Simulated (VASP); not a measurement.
# TiClO (Pmmn) in VASP: single point with PBEsol+D3(BJ)+U

Aim: the single point of TiClO with PBEsol+D3(BJ)+U.

Everything below comes from runs of VASP 6.6.1. Logs are shortened: lines on timing, memory, paths and dates and some standing lists are left out, and cuts for length are marked.

### 1 The cell of the first run

Symmetry: Pmmn, No. 59, orthorhombic system. The conventional cell has a = 3.380 Å, b = 3.790 Å, c = 8.030 Å, α = 90.00°, β = 90.00°, γ = 90.00°. Ti (site symmetry mm2) has 4 O at 1.97 to 2.18 Å and 2 Cl at 2.42 Å within 2.6 Å. Within 3.2 Å of Cl (site symmetry mm2) lie 2 Ti at 2.42 Å and 1 O at 3.11 Å. Within 2.7 Å of O (site symmetry mm2) lie 4 Ti at 1.97 to 2.18 Å and 4 O at 2.67 Å.

### 2 Single point, PBEsol+D3(BJ)+U, collinear spin

File INCAR:

```
SYSTEM = TiClO
PREC     = Accurate       ! precision mode
ENCUT    = 520            ! plane-wave cutoff, eV
EDIFF    = 1E-7           ! SCF threshold, eV
ISMEAR   = 0              ! smearing method
SIGMA    = 0.01           ! smearing width, eV
LREAL    = .False.        ! projectors in reciprocal space
LASPH    = .True.         ! aspherical terms in the spheres
NELM     = 150            ! most SCF steps
ALGO     = Normal         ! electronic algorithm
ISIF     = 2              ! what is computed and relaxed
LWAVE    = .False.        ! write WAVECAR
LCHARG   = .True.         ! write CHGCAR
ISPIN    = 2              ! spin polarisation
MAGMOM   = 1 1 0 0 0 0    ! initial moments
LORBIT   = 11             ! projections on sites
NUPDOWN  = 2.0            ! fixed moment
LMAXMIX  = 4              ! l up to which the mixer works
LDAU     = .True.         ! DFT+U
LDAUTYPE = 2            
LDAUL    = 2 -1 -1        ! shell
LDAUU    = 5 0 0          ! U, eV
LDAUJ    = 0 0 0        
LDAUPRINT= 1            
GGA      = PS             ! functional
IVDW     = 12             ! dispersion correction
LELF     = .True.         ! ELF
LVHAR    = .True.       
NBANDS   = 38             ! bands
```

File KPOINTS:

```
regular mesh
0
Gamma
  8 8 3
  0 0 0
```

File POSCAR:

```
TiClO
1.0
    3.3800000000      0.0000000000      0.0000000000
    0.0000000000      3.7900000000      0.0000000000
    0.0000000000      0.0000000000      8.0300000000
Ti Cl O
2 2 2
Direct
    0.0000000000      0.5000000000      0.1198885285
    0.5000000000      0.0000000000      0.8801114715
    0.5000000000      0.5000000000      0.3359045766
    0.0000000000      0.0000000000      0.6640954234
    0.5000000000      0.5000000000      0.9485706907
    0.0000000000      0.0000000000      0.0514293093
```

Potentials or basis: VASP PAW PBE potentials, release 64 (Ti_sv, Cl, O).

Command:

```bash
> cat potpaw_PBE.64/Ti_sv/POTCAR potpaw_PBE.64/Cl/POTCAR potpaw_PBE.64/O/POTCAR > POTCAR
> mpirun -np 1 vasp_std > vasp.out
```

OUTCAR:

```text
SYSTEM = TiClO
   PREC = Accurate
   ENCUT = 520
   EDIFF = 1E-7
   ISMEAR = 0
   LREAL = .False.
   LASPH = .True.
   NELM = 150
   ISIF = 2
   ISPIN = 2
   LORBIT = 11
   NUPDOWN = 2.0
   GGA = PS
   IVDW = 12
 IVDW          = 12

 ion  position               nearest neighbor table
   1  0.000  0.500  0.120-   6 1.97   6 1.97   5 2.18   5 2.18   3 2.42   3 2.42
   2  0.500  0.000  0.880-   5 1.97   5 1.97   6 2.18   6 2.18   4 2.42   4 2.42
   3  0.500  0.500  0.336-   1 2.42   1 2.42
   4  0.000  0.000  0.664-   2 2.42   2 2.42
   5  0.500  0.500  0.949-   2 1.97   2 1.97   1 2.18   1 2.18
   6  0.000  0.000  0.051-   1 1.97   1 1.97   2 2.18   2 2.18

  LATTYP: Found a simple orthorhombic cell.
 ALAT       =     3.3800000000
 B/A-ratio  =     1.1213017751
 C/A-ratio  =     2.3757396450

  Lattice vectors:

 A1 = (   3.3800000000,   0.0000000000,   0.0000000000)
 A2 = (   0.0000000000,   3.7900000000,   0.0000000000)
 A3 = (   0.0000000000,   0.0000000000,   8.0300000000)

Analysis of symmetry for initial positions (statically):
=====================================================================
 Subroutine PRICEL returns:
 Original cell was already a primitive cell.

 Routine SETGRP: Setting up the symmetry group for a
 simple orthorhombic supercell.

 Subroutine GETGRP returns: Found  8 space group operations
 (whereof  4 operations were pure point group operations)
 out of a pool of  8 trial point group operations.

The static configuration has the point symmetry C_2v.
 The point group associated with its full space group is D_2h.

Analysis of symmetry for dynamics (positions and initial velocities):
=====================================================================
 Subroutine PRICEL returns:
 Original cell was already a primitive cell.

 Routine SETGRP: Setting up the symmetry group for a
 simple orthorhombic supercell.

 Subroutine GETGRP returns: Found  8 space group operations
 (whereof  4 operations were pure point group operations)
 out of a pool of  8 trial point group operations.

The dynamic configuration has the point symmetry C_2v.
 The point group associated with its full space group is D_2h.

Analysis of structural, dynamic, and magnetic symmetry:
=====================================================================
 Subroutine PRICEL returns:
 Original cell was already a primitive cell.

 Routine SETGRP: Setting up the symmetry group for a
 simple orthorhombic supercell.

 Subroutine GETGRP returns: Found  8 space group operations
 (whereof  4 operations were pure point group operations)
 out of a pool of  8 trial point group operations.

The overall configuration has the point symmetry C_2v.
 The point group associated with its full space group is D_2h.

 Subroutine INISYM returns: Found  8 space group operations
 (whereof  4 operations are pure point group operations),
 and found     1 'primitive' translations

----------------------------------------------------------------------------------------

                                     Primitive cell

  volume of cell :     102.8659

  direct lattice vectors                    reciprocal lattice vectors
     3.380000000  0.000000000  0.000000000     0.295857988  0.000000000  0.000000000
     0.000000000  3.790000000  0.000000000     0.000000000  0.263852243  0.000000000
     0.000000000  0.000000000  8.030000000     0.000000000  0.000000000  0.124533001

  length of vectors
     3.380000000  3.790000000  8.030000000     0.295857988  0.263852243  0.124533001

  position of ions in fractional coordinates (direct lattice)
     0.000000000  0.500000000  0.119888528
     0.500000000  0.000000000  0.880111472
     0.500000000  0.500000000  0.335904577
     0.000000000  0.000000000  0.664095423
     0.500000000  0.500000000  0.948570691
     0.000000000  0.000000000  0.051429309

  ion indices of the primitive-cell ions
   primitive index   ion index
[... 122 lines left out ...]

 onsite density matrix

spin component  1

  0.0533  0.0000  0.0000  0.0000  0.0000
  0.0000  0.0742  0.0000  0.0000  0.0000
  0.0000  0.0000  0.7505  0.0000 -0.2732
  0.0000  0.0000  0.0000  0.1296  0.0000
  0.0000  0.0000 -0.2732  0.0000  0.3196

spin component  2

  0.0470  0.0000  0.0000  0.0000  0.0000
  0.0000  0.0649  0.0000  0.0000  0.0000
  0.0000  0.0000  0.0518  0.0000  0.0528
  0.0000  0.0000  0.0000  0.1186  0.0000
  0.0000  0.0000  0.0528  0.0000  0.1383

 occupancies and eigenvectors

  o =  0.0268  v =  0.0000  0.0000  0.0000  0.0000  0.0000  0.0000  0.0000  0.9039 -0.0000 -0.4277      0.0000  0.0000  0.0000  0.0000  0.0000  0.0000  0.0000  0.0000  0.0000  0.0000
  o =  0.0470  v =  0.0000  0.0000  0.0000  0.0000  0.0000  1.0000  0.0000  0.0000  0.0000  0.0000      0.0000  0.0000  0.0000  0.0000  0.0000  0.0000  0.0000  0.0000  0.0000  0.0000
  o =  0.0533  v =  1.0000  0.0000  0.0000  0.0000  0.0000  0.0000  0.0000  0.0000  0.0000  0.0000      0.0000  0.0000  0.0000  0.0000  0.0000  0.0000  0.0000  0.0000  0.0000  0.0000
  o =  0.0649  v =  0.0000  0.0000  0.0000  0.0000  0.0000  0.0000  1.0000  0.0000  0.0000  0.0000      0.0000  0.0000  0.0000  0.0000  0.0000  0.0000  0.0000  0.0000  0.0000  0.0000
  o =  0.0742  v =  0.0000  1.0000  0.0000  0.0000  0.0000  0.0000  0.0000  0.0000  0.0000  0.0000      0.0000  0.0000  0.0000  0.0000  0.0000  0.0000  0.0000  0.0000  0.0000  0.0000
  o =  0.1186  v =  0.0000  0.0000  0.0000  0.0000  0.0000  0.0000  0.0000  0.0000  1.0000  0.0000      0.0000  0.0000  0.0000  0.0000  0.0000  0.0000  0.0000  0.0000  0.0000  0.0000
  o =  0.1296  v =  0.0000  0.0000  0.0000  1.0000  0.0000  0.0000  0.0000  0.0000  0.0000  0.0000      0.0000  0.0000  0.0000  0.0000  0.0000  0.0000  0.0000  0.0000  0.0000  0.0000
  o =  0.1633  v =  0.0000  0.0000  0.0000  0.0000  0.0000  0.0000  0.0000  0.4277 -0.0000  0.9039      0.0000  0.0000  0.0000  0.0000  0.0000  0.0000  0.0000  0.0000  0.0000  0.0000
  o =  0.1872  v =  0.0000  0.0000 -0.4363  0.0000 -0.8998  0.0000  0.0000  0.0000  0.0000  0.0000      0.0000  0.0000  0.0000  0.0000  0.0000  0.0000  0.0000  0.0000  0.0000  0.0000
  o =  0.8830  v =  0.0000  0.0000 -0.8998  0.0000  0.4363  0.0000  0.0000  0.0000  0.0000  0.0000      0.0000  0.0000  0.0000  0.0000  0.0000  0.0000  0.0000  0.0000  0.0000  0.0000

atom =   2  type =  1  l = 2

 onsite density matrix

spin component  1

  0.0533  0.0000  0.0000  0.0000  0.0000
  0.0000  0.0742  0.0000  0.0000  0.0000
  0.0000  0.0000  0.7505  0.0000 -0.2732
  0.0000  0.0000  0.0000  0.1296  0.0000
  0.0000  0.0000 -0.2732  0.0000  0.3196

spin component  2

  0.0470  0.0000  0.0000  0.0000  0.0000
  0.0000  0.0649  0.0000  0.0000  0.0000
  0.0000  0.0000  0.0518  0.0000  0.0528
  0.0000  0.0000  0.0000  0.1186  0.0000
  0.0000  0.0000  0.0528  0.0000  0.1383

 occupancies and eigenvectors

  o =  0.0268  v =  0.0000  0.0000  0.0000  0.0000  0.0000  0.0000  0.0000 -0.9039  0.0000  0.4277      0.0000  0.0000  0.0000  0.0000  0.0000  0.0000  0.0000  0.0000  0.0000  0.0000
  o =  0.0470  v =  0.0000  0.0000  0.0000  0.0000  0.0000  1.0000  0.0000  0.0000  0.0000  0.0000      0.0000  0.0000  0.0000  0.0000  0.0000  0.0000  0.0000  0.0000  0.0000  0.0000
  o =  0.0533  v =  1.0000  0.0000  0.0000  0.0000  0.0000  0.0000  0.0000  0.0000  0.0000  0.0000      0.0000  0.0000  0.0000  0.0000  0.0000  0.0000  0.0000  0.0000  0.0000  0.0000
  o =  0.0649  v =  0.0000  0.0000  0.0000  0.0000  0.0000  0.0000  1.0000  0.0000  0.0000  0.0000      0.0000  0.0000  0.0000  0.0000  0.0000  0.0000  0.0000  0.0000  0.0000  0.0000
  o =  0.0742  v =  0.0000  1.0000  0.0000  0.0000  0.0000  0.0000  0.0000  0.0000  0.0000  0.0000      0.0000  0.0000  0.0000  0.0000  0.0000  0.0000  0.0000  0.0000  0.0000  0.0000
  o =  0.1186  v =  0.0000  0.0000  0.0000  0.0000  0.0000  0.0000  0.0000  0.0000 -1.0000  0.0000      0.0000  0.0000  0.0000  0.0000  0.0000  0.0000  0.0000  0.0000  0.0000  0.0000
  o =  0.1296  v =  0.0000  0.0000  0.0000  1.0000  0.0000  0.0000  0.0000  0.0000  0.0000  0.0000      0.0000  0.0000  0.0000  0.0000  0.0000  0.0000  0.0000  0.0000  0.0000  0.0000
  o =  0.1633  v =  0.0000  0.0000  0.0000  0.0000  0.0000  0.0000  0.0000 -0.4277  0.0000 -0.9039      0.0000  0.0000  0.0000  0.0000  0.0000  0.0000  0.0000  0.0000  0.0000  0.0000
  o =  0.1872  v =  0.0000  0.0000 -0.4363  0.0000 -0.8998  0.0000  0.0000  0.0000  0.0000  0.0000      0.0000  0.0000  0.0000  0.0000  0.0000  0.0000  0.0000  0.0000  0.0000  0.0000
  o =  0.8830  v =  0.0000  0.0000 -0.8998  0.0000  0.4363  0.0000  0.0000  0.0000  0.0000  0.0000      0.0000  0.0000  0.0000  0.0000  0.0000  0.0000  0.0000  0.0000  0.0000  0.0000

 number of electron      50.0000011 magnetization       2.0000004

 Free energy of the ion-electron system (eV)
  ---------------------------------------------------
  ext. energy  EPLUGINS =         0.00000000
  ---------------------------------------------------
  free energy    TOTEN  =       -39.90417306 eV

  energy without entropy =      -39.90417306  energy(sigma->0) =      -39.90417306

 E-fermi :   1.9549     XC(G=0):  -9.7794

 val. band max:        3.5121411316   @ k =   0.2500   0.1250   0.0000
 cond. band min:       5.9878754192   @ k =   0.0000   0.0000   0.0000
 fundamental gap:      2.4757342876
 Fermi energy:         3.6973926467

 spin component 1

 k-point     1 :       0.0000    0.0000    0.0000
  band No.  band energies     occupation
      1     -53.9587      1.00000
      2     -53.9263      1.00000
      3     -30.6072      1.00000
      4     -30.5060      1.00000
      5     -30.1958      1.00000
      6     -30.1810      1.00000
[... 1913 lines left out ...]
     36      11.2470      0.00000
     37      13.1017      0.00000

 [... further k-points ...]

 [bands above 37 left out]

------------------------ aborting loop because EDIFF is reached ----------------------------------------

 Edisp (eV)   -1.25723

 E8    (eV) :    -0.7831

  FORCE on cell =-STRESS in cart. coord.  units (eV):
  Direction    XX          YY          ZZ          XY          YZ          ZX
  --------------------------------------------------------------------------------------
  -------------------------------------------------------------------------------------
  Total       1.61626     2.73251    -0.03984     0.00000     0.00000     0.00000
  in kB      25.17389    42.55994    -0.62052     0.00000     0.00000     0.00000
  external pressure =       22.37 kB  Pullay stress =        0.00 kB

 VOLUME and BASIS-vectors are now :
 -----------------------------------------------------------------------------
  energy-cutoff  :      520.00
  volume of cell :      102.87
      direct lattice vectors                 reciprocal lattice vectors
     3.380000000  0.000000000  0.000000000     0.295857988  0.000000000  0.000000000
     0.000000000  3.790000000  0.000000000     0.000000000  0.263852243  0.000000000
     0.000000000  0.000000000  8.030000000     0.000000000  0.000000000  0.124533001

 POSITION                                       TOTAL-FORCE (eV/Angst)
 -----------------------------------------------------------------------------------
      0.00000      1.89500      0.96270         0.000000      0.000000      0.131113
      1.69000      0.00000      7.06730         0.000000      0.000000     -0.131113
      1.69000      1.89500      2.69731         0.000000      0.000000      0.064528
      0.00000      0.00000      5.33269         0.000000      0.000000     -0.064528
      1.69000      1.89500      7.61702         0.000000      0.000000     -0.016397
      0.00000      0.00000      0.41298         0.000000      0.000000      0.016397
 -----------------------------------------------------------------------------------
    total drift:                                0.000000     -0.000000      0.000000

  FREE ENERGIE OF THE ION-ELECTRON SYSTEM (eV)
  ---------------------------------------------------
  free  energy   TOTEN  =       -41.1614079792 eV

  energy  without entropy=      -41.1614079792  energy(sigma->0) =      -41.16140798

 total charge

# of ion       s       p       d       tot
------------------------------------------
    1        2.179   6.187   1.726  10.092
    2        2.179   6.187   1.726  10.092
    3        1.591   3.541   0.000   5.132
    4        1.591   3.541   0.000   5.132
    5        1.555   3.533   0.000   5.089
    6        1.555   3.533   0.000   5.089
--------------------------------------------------
tot         10.650  26.523   3.453  40.625

 magnetization (x)

# of ion       s       p       d       tot
------------------------------------------
    1        0.008   0.007   0.902   0.917
    2        0.008   0.007   0.902   0.917
    3       -0.000  -0.005   0.000  -0.005
    4       -0.000  -0.005   0.000  -0.005
    5       -0.001  -0.012   0.000  -0.013
    6       -0.001  -0.012   0.000  -0.013
--------------------------------------------------
tot          0.013  -0.020   1.805   1.798
```

It took 13 min on 1 thread of Intel Xeon 8259CL, shared host; peak memory 0.44 GiB.

Results:

```yaml
Free_energy: -41.1614 eV
Pressure: 2.2 GPa
Largest_force: 0.131 eV/Å
Net_moment: 2.00 μB per cell
Site_moments: Ti +0.92; Cl -0.01; O -0.01 μB
Valence_electrons_inside_the_program's_atomic_spheres: Ti 10.09; Cl 5.13; O 5.09
Dispersion_energy_per_atom: -0.210 eV
```

Forces on the atoms (eV/Å):
```
Ti   0.000  0.000  0.131
Ti   0.000  0.000 -0.131
Cl   0.000  0.000  0.065
Cl   0.000  0.000 -0.065
O    0.000  0.000 -0.016
O    0.000  0.000  0.016
```

Eigenvalues of the final occupation matrices:
```
    site  spin  trace               eigenvalues
site 1 d     1   1.33  0.05 0.07 0.13 0.19 0.88
site 1 d     2   0.42  0.03 0.05 0.06 0.12 0.16
site 2 d     1   1.33  0.05 0.07 0.13 0.19 0.88
site 2 d     2   0.42  0.03 0.05 0.06 0.12 0.16
```

Caveat: the PAW data sets were made with another functional, which shifts forces and pressure a little; the total moment is fixed, so each spin has its own Fermi level and the state may be an excited one.
